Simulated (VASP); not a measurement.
# BaWO4 (I4_1/a) in VASP: single point with PBEsol

Aim: the single point of BaWO4 with PBEsol.

Program: VASP 6.6.1. These are calculated values, not measurements. Logs are shortened: lines on timing, memory, paths and dates and some standing lists are left out, and cuts for length are marked.

## Step 1: The cell of the first run

It takes space group I4_1/a (No. 88, tetragonal). Conventional cell: a = 5.497 Å, b = 5.497 Å, c = 12.045 Å, α = 90.00°, β = 90.00°, γ = 90.00°. Ba (site symmetry -4) has 8 O at 2.63 to 2.67 Å within 3.5 Å. W (site symmetry -4) has 4 O at 1.78 Å within 2.4 Å. Within 2.4 Å of O (site symmetry 1) lie 1 W at 1.78 Å.

## Step 2: Single point, PBEsol

INCAR

```
ALGO = Normal ; EDIFF = 1E-6
ENCUT = 520 ; GGA = PS
ISIF = 2 ; ISMEAR = 0
LASPH = T ; LCHARG = F
LREAL = F ; LWAVE = F
NBANDS = 60 ; NELM = 80
PREC = Accurate ; SIGMA = 0.01
```

KPOINTS

```
k-points
0
Gamma
  6 6 6
```

POSCAR

```
BaWO4
1.0
   -2.7482595783      2.7482595783      6.0224943333
    2.7482595783     -2.7482595783      6.0224943333
    2.7482595783      2.7482595783     -6.0224943333
Ba W O
2 2 8
Direct
    0.2500000000      0.7500000000      0.5000000000
    0.5000000000      0.5000000000      0.0000000000
    0.7500000000      0.2500000000      0.5000000000
    0.0000000000      0.0000000000      0.0000000000
    0.1444157041      0.0594913252      0.3698546924
    0.6896366328      0.7745610116      0.6301453076
    0.0603633672      0.4754389884      0.8698546924
    0.5245610116      0.3944157041      0.5849243788
    0.2254389884      0.8555842959      0.9150756212
    0.9405086748      0.3103633672      0.0849243788
    0.8094913252      0.9396366328      0.4150756212
    0.6055842959      0.1905086748      0.1301453076
```

Potentials or basis: VASP PAW PBE potentials, release 64 (Ba_sv, W_sv, O).

Command:

```sh
> cat potpaw_PBE.64/Ba_sv/POTCAR potpaw_PBE.64/W_sv/POTCAR potpaw_PBE.64/O/POTCAR > POTCAR
> mpirun -np 1 vasp_std > vasp.out
```

OUTCAR:

```text
EDIFF = 1E-6
   ENCUT = 520
   GGA = PS
   ISIF = 2
   ISMEAR = 0
   LASPH = T
   LREAL = F
   NELM = 80
   PREC = Accurate

 ion  position               nearest neighbor table
   1  0.250  0.750  0.500-   6 2.63  10 2.63   5 2.63   9 2.63   8 2.67  12 2.67  11 2.67   7 2.67
                             3 3.89   3 3.89   3 3.89   3 3.89   2 4.08   4 4.08   2 4.08   4 4.08
   2  0.500  0.500  0.000-   7 2.63  11 2.63  12 2.63   8 2.63   9 2.67   5 2.67  10 2.67   6 2.67
                             4 3.89   4 3.89   4 3.89   4 3.89   1 4.08   3 4.08   1 4.08   3 4.08
   3  0.750  0.250  0.500-  12 1.78   8 1.78  11 1.78   7 1.78   1 3.89   1 3.89   1 3.89   1 3.89
                             2 4.08   2 4.08   2 4.08   2 4.08
   4  0.000  0.000  0.000-   5 1.78   9 1.78  10 1.78   6 1.78   2 3.89   2 3.89   2 3.89   2 3.89
                             1 4.08   1 4.08   1 4.08   1 4.08
   5  0.144  0.059  0.370-   4 1.78   1 2.63   2 2.67
   6  0.690  0.775  0.630-   4 1.78   1 2.63   2 2.67
   7  0.060  0.475  0.870-   3 1.78   2 2.63   1 2.67
   8  0.525  0.394  0.585-   3 1.78   2 2.63   1 2.67
   9  0.225  0.856  0.915-   4 1.78   1 2.63   2 2.67
  10  0.941  0.310  0.085-   4 1.78   1 2.63   2 2.67
  11  0.809  0.940  0.415-   3 1.78   2 2.63   1 2.67
  12  0.606  0.191  0.130-   3 1.78   2 2.63   1 2.67

  LATTYP: Found a body centered tetragonal cell.
 ALAT       =     5.4965191566
 C/A-ratio  =     2.1913848244

  Lattice vectors:

 A1 = (  -2.7482595783,   2.7482595783,   6.0224943333)
 A2 = (   2.7482595783,  -2.7482595783,   6.0224943333)
 A3 = (   2.7482595783,   2.7482595783,  -6.0224943333)

Analysis of symmetry for initial positions (statically):
=====================================================================
 Subroutine PRICEL returns:
 Original cell was already a primitive cell.

 Routine SETGRP: Setting up the symmetry group for a
 body centered tetragonal supercell.

 Subroutine GETGRP returns: Found  8 space group operations
 (whereof  4 operations were pure point group operations)
 out of a pool of 16 trial point group operations.

The static configuration has the point symmetry S_4 .
 The point group associated with its full space group is C_4h.

Analysis of symmetry for dynamics (positions and initial velocities):
=====================================================================
 Subroutine PRICEL returns:
 Original cell was already a primitive cell.

 Routine SETGRP: Setting up the symmetry group for a
 body centered tetragonal supercell.

 Subroutine GETGRP returns: Found  8 space group operations
 (whereof  4 operations were pure point group operations)
 out of a pool of 16 trial point group operations.

The dynamic configuration has the point symmetry S_4 .
 The point group associated with its full space group is C_4h.

 Subroutine INISYM returns: Found  8 space group operations
 (whereof  4 operations are pure point group operations),
 and found     1 'primitive' translations

----------------------------------------------------------------------------------------

                                     Primitive cell

  volume of cell :     181.9499

  direct lattice vectors                    reciprocal lattice vectors
    -2.748259578  2.748259578  6.022494333     0.000000000  0.181933324  0.083022079
     2.748259578 -2.748259578  6.022494333     0.181933324  0.000000000  0.083022079
     2.748259578  2.748259578 -6.022494333     0.181933324  0.181933324  0.000000000

  length of vectors
     7.167726237  7.167726237  7.167726237     0.199980999  0.199980999  0.257292574

  position of ions in fractional coordinates (direct lattice)
     0.250000000  0.750000000  0.500000000
     0.500000000  0.500000000  0.000000000
     0.750000000  0.250000000  0.500000000
     0.000000000  0.000000000  0.000000000
     0.144415704  0.059491325  0.369854692
     0.689636633  0.774561012  0.630145308
     0.060363367  0.475438988  0.869854692
     0.524561012  0.394415704  0.584924379
     0.225438988  0.855584296  0.915075621
     0.940508675  0.310363367  0.084924379
     0.809491325  0.939636633  0.415075621
     0.605584296  0.190508675  0.130145308

  ion indices of the primitive-cell ions
   primitive index   ion index
                 1           1
                 2           2
                 3           3
                 4           4
                 5           5
                 6           6
                 7           7
                 8           8
                 9           9
                10          10
                11          11
                12          12

----------------------------------------------------------------------------------------

 KPOINTS: k-points

Automatic generation of k-mesh.
 Grid dimensions read from file:
 generate k-points for:    6    6    6

 Generating k-lattice:

  Cartesian coordinates                     Fractional coordinates (reciprocal lattice)
     0.000000000  0.030322221  0.013837013     0.166666667  0.000000000 -0.000000000
     0.030322221  0.000000000  0.013837013     0.000000000  0.166666667 -0.000000000
     0.030322221  0.030322221  0.000000000     0.000000000  0.000000000  0.166666667

  Length of vectors
     0.033330166  0.033330166  0.042882096

  Shift w.r.t. Gamma in fractional coordinates (k-lattice)
     0.000000000  0.000000000  0.000000000

 Subroutine IBZKPT returns following result:
 ===========================================

 Found     36 irreducible k-points:

 Following reciprocal coordinates:
            Coordinates               Weight
  0.000000  0.000000  0.000000      1.000000
  0.166667  0.000000 -0.000000      8.000000
  0.333333  0.000000 -0.000000      8.000000
  0.500000  0.000000 -0.000000      4.000000
  0.166667  0.166667 -0.000000      8.000000
  0.333333  0.166667 -0.000000      8.000000
[... 16 lines left out ...]
  0.333333 -0.333333  0.166667      4.000000
 -0.166667  0.333333  0.166667      8.000000
 [... further k-points ...]
   k-points           NKPTS =     36   k-points in BZ     NKDIM =     36   number of bands    NBANDS=     60
   number of dos      NEDOS =    301   number of ions     NIONS =     12
   total plane-waves  NPLWV = 157464
   dimension x,y,z NGX =    54 NGY =   54 NGZ =   54
   dimension x,y,z NGXF=   108 NGYF=  108 NGZF=  108
   ions per type =               2   2   8
   NGX,Y,Z   is equivalent  to a cutoff of  12.52, 12.52, 12.52 a.u.
   NGXF,Y,Z  is equivalent  to a cutoff of  25.05, 25.05, 25.05 a.u.
 SYSTEM =  unknown system
   PREC   = accura    normal or accurate (medium, high low for compatibility)
   ISTART =      0    job   : 0-new  1-cont  2-samecut
   ICHARG =      2    charge: 1-file 2-atom 10-const
   ISPIN  =      1    spin polarized calculation?
   LNONCOLLINEAR =      F non collinear calculations
   LSORBIT =      F    spin-orbit coupling
   LASPH  =      T    aspherical Exc in radial PAW
   ENCUT  =  520.0 eV  38.22 Ry    6.18 a.u.  13.33 13.33 13.33*2*pi/ulx,y,z
   NELM   =     80;   NELMIN=  2; NELMDL= -5     # of ELM steps
   EDIFF  = 0.1E-05   stopping-criterion for ELM
   LREAL  =      F    real-space projection
   EDIFFG = 0.1E-04   stopping-criterion for IOM
   NSW    =      0    number of steps for IOM
   IBRION =     -1    ionic relax: 0-MD 1-quasi-New 2-CG
   NFREE  =      0    steps in history (QN), initial steepest desc. (CG)
   ISIF   =      2    stress and relaxation
   ISYM   =      2    0-nonsym 1-usesym 2-fastsym
   POTIM  = 0.5000    time-step for ionic-motion
   TEBEG  =    0.0;   TEEND  =   0.0 temperature during run
   PSTRESS=    0.0 pullay stress
   NELECT =      96.0000    total number of electrons
   NUPDOWN=      -1.0000    fix difference up-down
   EMIN   =  10.00;   EMAX   =-10.00  energy-range for DOS
   EFERMI =   0.00;   METHOD = LEGACY
   ISMEAR =     0;   SIGMA  =   0.01  broadening in eV -4-tet -1-fermi 0-gaus
   EFERMI_NEDOS =   21; number of points for ismear=-14 and -15
   IALGO  =     38    algorithm
   IMIX   =      4    mixing-type and parameters
     AMIX     =   0.40;   BMIX     =  1.00
     AMIX_MAG =   1.60;   BMIX_MAG =  1.00
  volume/ion in A,a.u.               =      15.16       102.32
  Fermi-wavevector in a.u.,A,eV,Ry     =   1.322862  2.499847 23.809712  1.749964
  Thomas-Fermi vector in A             =   2.452512
   LORBIT       =      0    0 simple, 1 ext, 2 COOP (PROOUT), +10 PAW based schemes
   GGA     = PS    functional components
   LHFCALC =     F    Hartree Fock is set to
   AEXX    =    0.0000 exact exchange contribution
   IVDW    =     0    specifies the selected vdW correction
   LEPSILON=     F    determine dielectric tensor
   LRPA    =     F    only Hartree local field effects (RPA)
 non-spin polarized calculation
 Gauss-broadening in eV      SIGMA  =   0.01
  energy-cutoff  :      520.00
  volume of cell :      181.95
 maximum number of plane-waves:      4946
 NGX is ok and might be reduce to    54
   NGX = 27   NGY = 27   NGZ = 27

 number of electron      96.0000004 magnetization

 Free energy of the ion-electron system (eV)
  ---------------------------------------------------
  ext. energy  EPLUGINS =         0.00000000
  ---------------------------------------------------
  free energy    TOTEN  =      -104.71914776 eV

  energy without entropy =     -104.71914776  energy(sigma->0) =     -104.71914776

 E-fermi :   1.3643     XC(G=0): -10.3865

 val. band max:        1.2985827024   @ k =   0.0000   0.0000   0.0000
 cond. band min:       5.9427794606   @ k =   0.5000   0.5000   0.5000
 fundamental gap:      4.6441967582
 Fermi energy:         1.3643216291

 k-point     1 :       0.0000    0.0000    0.0000
  band No.  band energies     occupation
      1     -71.8784      2.00000
      2     -71.8781      2.00000
      3     -36.3545      2.00000
      4     -36.3545      2.00000
      5     -36.3509      2.00000
      6     -36.3509      2.00000
[... 52 lines left out ...]
     59       8.5183      0.00000
     60       8.9116      0.00000

 k-point     2 :       0.1667    0.0000   -0.0000
  band No.  band energies     occupation
      1     -71.8784      2.00000
      2     -71.8781      2.00000
      3     -36.3548      2.00000
      4     -36.3545      2.00000
      5     -36.3514      2.00000
      6     -36.3505      2.00000
[... 52 lines left out ...]
     59       8.8285      0.00000
     60       8.9485      0.00000

 k-point     3 :       0.3333    0.0000   -0.0000
  band No.  band energies     occupation
      1     -71.8783      2.00000
      2     -71.8781      2.00000
      3     -36.3553      2.00000
      4     -36.3545      2.00000
      5     -36.3522      2.00000
      6     -36.3500      2.00000
[... 1312 lines left out ...]
     59       9.0557      0.00000
     60       9.2941      0.00000

 k-point    24 :      -0.1667    0.3333    0.1667
  band No.  band energies     occupation
      1     -71.8783      2.00000
      2     -71.8782      2.00000
      3     -36.3556      2.00000
      4     -36.3547      2.00000
      5     -36.3524      2.00000
      6     -36.3497      2.00000
[... 52 lines left out ...]
     59       8.8752      0.00000
     60       8.9910      0.00000

 [... further k-points ...]
[... 5 lines left out ...]
  --------------------------------------------------------------------------------------
  -------------------------------------------------------------------------------------
  Total        9.9683431      9.9683431      9.9352563      0.0000001     -0.0000000      0.0000000
  in kB       87.7771887     87.7771887     87.4858395      0.0000007     -0.0000000      0.0000000
  external PRESSURE =      87.6800723 kB  Pullay stress =       0.0000000 kB

 VOLUME and BASIS-vectors are now :
 -----------------------------------------------------------------------------
  energy-cutoff  :      520.00
  volume of cell :      181.95
      direct lattice vectors                 reciprocal lattice vectors
    -2.748259578  2.748259578  6.022494333     0.000000000  0.181933324  0.083022079
     2.748259578 -2.748259578  6.022494333     0.181933324  0.000000000  0.083022079
     2.748259578  2.748259578 -6.022494333     0.181933324  0.181933324  0.000000000

 POSITION                                       TOTAL-FORCE (eV/Angst)
 -----------------------------------------------------------------------------------
      2.74826      0.00000      3.01125         0.000000      0.000000     -0.000000
      0.00000      0.00000      6.02249         0.000000      0.000000     -0.000000
      0.00000      2.74826      3.01125         0.000000      0.000000     -0.000000
      0.00000      0.00000      0.00000         0.000000      0.000000     -0.000000
      0.78306      1.24985     -0.99942         0.159205      0.217263     -0.200441
      1.96520      1.49841      5.02308        -0.159205     -0.217263     -0.200441
      3.53132      1.24985     -2.01183         0.159205      0.217263      0.200441
      1.24985      1.96520      2.01183         0.217263     -0.159205     -0.200441
      4.24667      0.78306      0.99942        -0.217263      0.159205      0.200441
     -1.49841      1.96520      7.02191         0.217263     -0.159205      0.200441
      1.49841      0.78306      8.03432        -0.217263      0.159205     -0.200441
     -0.78306      1.49841      4.01067        -0.159205     -0.217263      0.200441
 -----------------------------------------------------------------------------------
    total drift:                               -0.000000      0.000000      0.000000

  FREE ENERGIE OF THE ION-ELECTRON SYSTEM (eV)
  ---------------------------------------------------
  free  energy   TOTEN  =      -104.7191477577 eV

  energy  without entropy=     -104.7191477577  energy(sigma->0) =     -104.71914776
```

It took 12 min on 1 thread of Intel Xeon 8481C, shared host; peak memory 0.6 GiB.

Results:

* Free energy: -104.7191 eV
* Pressure: 8.8 GPa
* Largest force: 0.336 eV/Å
* Band gap on the k mesh: 4.64 eV (least direct gap 4.72 eV)

Forces in eV/Å, atoms in the order of the input:
```
Ba   0.000  0.000  0.000
Ba   0.000  0.000  0.000
W    0.000  0.000  0.000
W    0.000  0.000  0.000
O    0.159  0.217 -0.200
O   -0.159 -0.217 -0.200
O    0.159  0.217  0.200
O    0.217 -0.159 -0.200
O   -0.217  0.159  0.200
O    0.217 -0.159  0.200
O   -0.217  0.159 -0.200
O   -0.159 -0.217  0.200
```

Caveat: the cell stands under pressure; the PAW data sets were made with another functional, which shifts forces and pressure a little; spin-orbit coupling is left out, which moves the levels of the heavy elements.
